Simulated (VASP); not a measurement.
# CsI (Fm-3m) in VASP: elastic constants with LDA

Aim: the elastic constants of CsI with LDA.

Program: VASP 6.6.1. These are calculated values, not measurements. Logs are shortened: lines on timing, memory, paths and dates and some standing lists are left out, and cuts for length are marked.

### Step 1. Starting point

Symmetry: Fm-3m, No. 225, cubic system. Conventional cell: a = 9.117 Å, b = 9.117 Å, c = 9.117 Å, α = 90.00°, β = 90.00°, γ = 90.00°.

The cell comes from a database or a generator and needn't be the stable form of this composition.

### Step 2. Elastic constants, LDA

Input file INCAR:

```
PREC = Accurate ; ENCUT = 600
EDIFF = 1E-8 ; ISMEAR = 0
SIGMA = 0.02 ; LREAL = False
LASPH = True ; NELM = 60
ALGO = Normal ; ISIF = 3
LWAVE = False ; LCHARG = False
IBRION = 6 ; NFREE = 2
POTIM = 0.015 ; NSW = 1
```

Input file KPOINTS:

```
Automatic mesh
0
Gamma
  1 1 1
```

Input file POSCAR:

```
CsI
1.0
    0.0000000000      4.5586315916      4.5586315916
    4.5586315916      0.0000000000      4.5586315916
    4.5586315916      4.5586315916      0.0000000000
Cs I
1 1
Direct
    0.0000000000      0.0000000000      0.0000000000
    0.5000000000      0.5000000000      0.5000000000
```

Potentials or basis: VASP PAW LDA potentials, release 64 (Cs_sv, I).

Command:

```sh
$ cat potpaw_LDA.64/Cs_sv/POTCAR potpaw_LDA.64/I/POTCAR > POTCAR
$ mpirun -np 1 vasp_std > vasp.out
```

OUTCAR:

```text
PREC = Accurate
   ENCUT = 600
   EDIFF = 1E-8
   ISMEAR = 0
   LREAL = False
   LASPH = True
   NELM = 60
   ISIF = 3
   IBRION = 6
   NFREE = 2
   POTIM = 0.015
   NSW = 1

 ion  position               nearest neighbor table
   1  0.000  0.000  0.000-
   2  0.500  0.500  0.500-

  LATTYP: Found a face centered cubic cell.
 ALAT       =     9.1172631832

  Lattice vectors:

 A1 = (   0.0000000000,   4.5586315916,   4.5586315916)
 A2 = (   4.5586315916,   0.0000000000,   4.5586315916)
 A3 = (   4.5586315916,   4.5586315916,   0.0000000000)

Analysis of symmetry for initial positions (statically):
=====================================================================
 Subroutine PRICEL returns:
 Original cell was already a primitive cell.

 Routine SETGRP: Setting up the symmetry group for a
 face centered cubic supercell.

 Subroutine GETGRP returns: Found 48 space group operations
 (whereof 48 operations were pure point group operations)
 out of a pool of 48 trial point group operations.

The static configuration has the point symmetry O_h .

Analysis of symmetry for dynamics (positions and initial velocities):
=====================================================================
 Subroutine PRICEL returns:
 Original cell was already a primitive cell.

 Routine SETGRP: Setting up the symmetry group for a
 face centered cubic supercell.

 Subroutine GETGRP returns: Found 48 space group operations
 (whereof 48 operations were pure point group operations)
 out of a pool of 48 trial point group operations.

The dynamic configuration has the point symmetry O_h .

 Subroutine INISYM returns: Found 48 space group operations
 (whereof 48 operations are pure point group operations),
 and found     1 'primitive' translations

----------------------------------------------------------------------------------------

                                     Primitive cell

  volume of cell :     189.4670

  direct lattice vectors                    reciprocal lattice vectors
     0.000000000  4.558631592  4.558631592    -0.109682037  0.109682037  0.109682037
     4.558631592  0.000000000  4.558631592     0.109682037 -0.109682037  0.109682037
     4.558631592  4.558631592  0.000000000     0.109682037  0.109682037 -0.109682037

  length of vectors
     6.446878623  6.446878623  6.446878623     0.189974861  0.189974861  0.189974861

  position of ions in fractional coordinates (direct lattice)
     0.000000000  0.000000000  0.000000000
     0.500000000  0.500000000  0.500000000

  ion indices of the primitive-cell ions
   primitive index   ion index
                 1           1
                 2           2

----------------------------------------------------------------------------------------

 KPOINTS: Automatic mesh

Automatic generation of k-mesh.
 Grid dimensions read from file:
 generate k-points for:    1    1    1

 Generating k-lattice:

  Cartesian coordinates                     Fractional coordinates (reciprocal lattice)
    -0.109682037  0.109682037  0.109682037     1.000000000  0.000000000  0.000000000
     0.109682037 -0.109682037  0.109682037     0.000000000  1.000000000  0.000000000
     0.109682037  0.109682037 -0.109682037     0.000000000  0.000000000  1.000000000

  Length of vectors
     0.189974861  0.189974861  0.189974861

  Shift w.r.t. Gamma in fractional coordinates (k-lattice)
     0.000000000  0.000000000  0.000000000

[... 55 lines left out ...]
   LEPSILON=     F    determine dielectric tensor
   LRPA    =     F    only Hartree local field effects (RPA)
 finite differences with symmetry
 non-spin polarized calculation
 Gauss-broadening in eV      SIGMA  =   0.02
  energy-cutoff  :      600.00
  volume of cell :      189.47
 maximum number of plane-waves:      6303
 NGX is ok and might be reduce to    50
   NGX = 25   NGY = 25   NGZ = 25

--------------------------------------- Ionic step        1  -------------------------------------------

 number of electron      15.9999999 magnetization

 Free energy of the ion-electron system (eV)
  ---------------------------------------------------
  ext. energy  EPLUGINS =         0.00000000
  ---------------------------------------------------
  free energy    TOTEN  =        -4.38750204 eV

  energy without entropy =       -4.38750204  energy(sigma->0) =       -4.38750204

------------------------ aborting loop because EDIFF is reached ----------------------------------------

  FORCE on cell =-STRESS in cart. coord.  units (eV):
  Direction    XX          YY          ZZ          XY          YZ          ZX
  --------------------------------------------------------------------------------------
  -------------------------------------------------------------------------------------
  Total        0.0287557      0.0287557      0.0287557      0.0000000      0.0000000     -0.0000000
  in kB        0.2431648      0.2431648      0.2431648      0.0000000      0.0000000     -0.0000000
  external PRESSURE =       0.2431648 kB  Pullay stress =       0.0000000 kB
[... 89 lines left out ...]
  FREE ENERGIE OF THE ION-ELECTRON SYSTEM (eV)
  ---------------------------------------------------
  free  energy   TOTEN  =        -4.3866294659 eV

  energy  without entropy=       -4.3866294659  energy(sigma->0) =       -4.38662947

[... ionic steps 4 to 14 ...]

--------------------------------------- Ionic step       15  -------------------------------------------

 number of electron      15.9999999 magnetization

------------------------ aborting loop because EDIFF is reached ----------------------------------------
[... 67 lines left out ...]
--------------------------------------- Ionic step       17  -------------------------------------------

 number of electron      15.9999999 magnetization

 Free energy of the ion-electron system (eV)
  ---------------------------------------------------
  ext. energy  EPLUGINS =         0.00000000
  ---------------------------------------------------
  free energy    TOTEN  =        -4.38761631 eV

  energy without entropy =       -4.38761631  energy(sigma->0) =       -4.38761631

 E-fermi :  -1.6363     XC(G=0):  -5.2617

 val. band max:       -1.7910484646   @ k =   0.0000   0.0000   0.0000
 cond. band min:       0.7320828170   @ k =   0.0000   0.0000   0.0000
 fundamental gap:      2.5231312815
 Fermi energy:        -1.6362827813

 k-point     1 :       0.0000    0.0000    0.0000
  band No.  band energies     occupation
      1     -23.5515      2.00000
      2     -11.6500      2.00000
      3     -10.2917      2.00000
      4     -10.2917      2.00000
      5     -10.2917      2.00000
      6      -1.7911      2.00000
      7      -1.7910      2.00000
      8      -1.7910      2.00000
      9       0.7321      0.00000
     10       2.9401      0.00000
     11       2.9402      0.00000
     12       2.9402      0.00000
[... 27 lines left out ...]
  FREE ENERGIE OF THE ION-ELECTRON SYSTEM (eV)
  ---------------------------------------------------
  free  energy   TOTEN  =        -4.3876163094 eV

  energy  without entropy=       -4.3876163094  energy(sigma->0) =       -4.38761631

 INTERNAL STRAIN TENSORS FROM STRAINED CELLS
 ============================================

 INTERNAL STRAIN TENSOR FOR ION    1 for displacements in x,y,z  (eV/Angst):
          X           Y           Z          XY          YZ          ZX
  --------------------------------------------------------------------------------
  x    -0.00000     0.00000     0.00000     0.00000     0.00000     0.00000
  y    -0.00000     0.00000    -0.00000    -0.00000    -0.00000    -0.00000
  z     0.00000    -0.00000    -0.00000     0.00000     0.00000    -0.00000

 INTERNAL STRAIN TENSORS FROM DISPLACED ATOMS
 ============================================

 INTERNAL STRAIN TENSOR FOR ION    1 for displacements in x,y,z  (eV/Angst):
          X           Y           Z          XY          YZ          ZX
  --------------------------------------------------------------------------------
  x     0.00000     0.00000     0.00000     0.00000     0.00000     0.00000
  y     0.00000     0.00000     0.00000     0.00000     0.00000     0.00000
  z     0.00000     0.00000     0.00000     0.00000     0.00000     0.00000

 INTERNAL STRAIN TENSOR FOR ION    2 for displacements in x,y,z  (eV/Angst):
          X           Y           Z          XY          YZ          ZX
  --------------------------------------------------------------------------------
  x     0.00000     0.00000     0.00000     0.00000     0.00000     0.00000
  y     0.00000     0.00000     0.00000     0.00000     0.00000     0.00000
  z     0.00000     0.00000     0.00000     0.00000     0.00000     0.00000

 Eigenvectors and eigenvalues of the dynamical matrix
 ----------------------------------------------------

   1 f  =    0.000262 THz     0.001645 2PiTHz    0.008733 cm-1     0.001083 meV
             X         Y         Z           dx          dy          dz
      0.000000  0.000000  0.000000     0.000000    0.000000   -0.715314
      4.558632  4.558632  4.558632     0.000000    0.000000   -0.698804
[... 21 lines left out ...]
   6 f/i=    1.953209 THz    12.272372 2PiTHz   65.152029 cm-1     8.077818 meV
             X         Y         Z           dx          dy          dz
      0.000000  0.000000  0.000000     0.698804   -0.000000    0.000000
      4.558632  4.558632  4.558632    -0.715314    0.000000    0.000000

--------------------------------------------------------------------------------------------------------

 ELASTIC MODULI CONTR FROM IONIC RELAXATION (kBar)
 Direction    XX          YY          ZZ          XY          YZ          ZX
 --------------------------------------------------------------------------------
 XX           0.0000      0.0000      0.0000      0.0000      0.0000      0.0000
 YY           0.0000      0.0000      0.0000      0.0000      0.0000      0.0000
 ZZ           0.0000      0.0000      0.0000      0.0000      0.0000      0.0000
 XY           0.0000      0.0000      0.0000      0.0000      0.0000      0.0000
 YZ           0.0000      0.0000      0.0000      0.0000      0.0000      0.0000
 ZX           0.0000      0.0000      0.0000      0.0000      0.0000      0.0000
 --------------------------------------------------------------------------------

 TOTAL ELASTIC MODULI (kBar)
 Direction    XX          YY          ZZ          XY          YZ          ZX
 --------------------------------------------------------------------------------
 XX          29.6537     34.8567     34.8567     -0.0000      0.0000     -0.0000
 YY          34.8567     29.6537     34.8567     -0.0000     -0.0000      0.0000
 ZZ          34.8567     34.8567     29.6537      0.0000      0.0000      0.0000
 XY          -0.0000     -0.0000      0.0000     45.4764     -0.0000      0.0000
 YZ           0.0000     -0.0000      0.0000     -0.0000     45.4764      0.0000
 ZX          -0.0000      0.0000      0.0000      0.0000      0.0000     45.4764
 --------------------------------------------------------------------------------
```

Run time: 58 s. Hardware: 1 thread of Intel Xeon 6975P-C (Granite Rapids), shared host; peak memory 0.29 GiB.

Results:

- Elastic constants C11, C12, C44: 3, 3, 5 GPa
- Voigt bulk modulus: 3 GPa
- Highest phonon frequency at Γ, LO-TO splitting left out: 0 cm⁻¹
- Most unstable mode: 65i cm⁻¹

Phonon frequencies in cm⁻¹ (negative: imaginary):
```csv
q point,frequencies
"(0.000, 0.000, 0.000)",-65 -65 -65 0 0 0
```

Elastic tensor in Voigt notation (GPa, in the Cartesian axes of the cell as first typed):
```
3 3 3 0 0 0
3 3 3 0 0 0
3 3 3 0 0 0
0 0 0 5 0 0
0 0 0 0 5 0
0 0 0 0 0 5
```

Clamped-ion elastic tensor (GPa):
```
3 3 3 0 0 0
3 3 3 0 0 0
3 3 3 0 0 0
0 0 0 5 0 0
0 0 0 0 5 0
0 0 0 0 0 5
```

Caveat: the k mesh is coarse (spacing up to 1.19 Å⁻¹), so the values aren't converged; some modes are imaginary; the elastic tensor has a negative eigenvalue, so either the cell is unstable as it stands or the mesh is too thin.
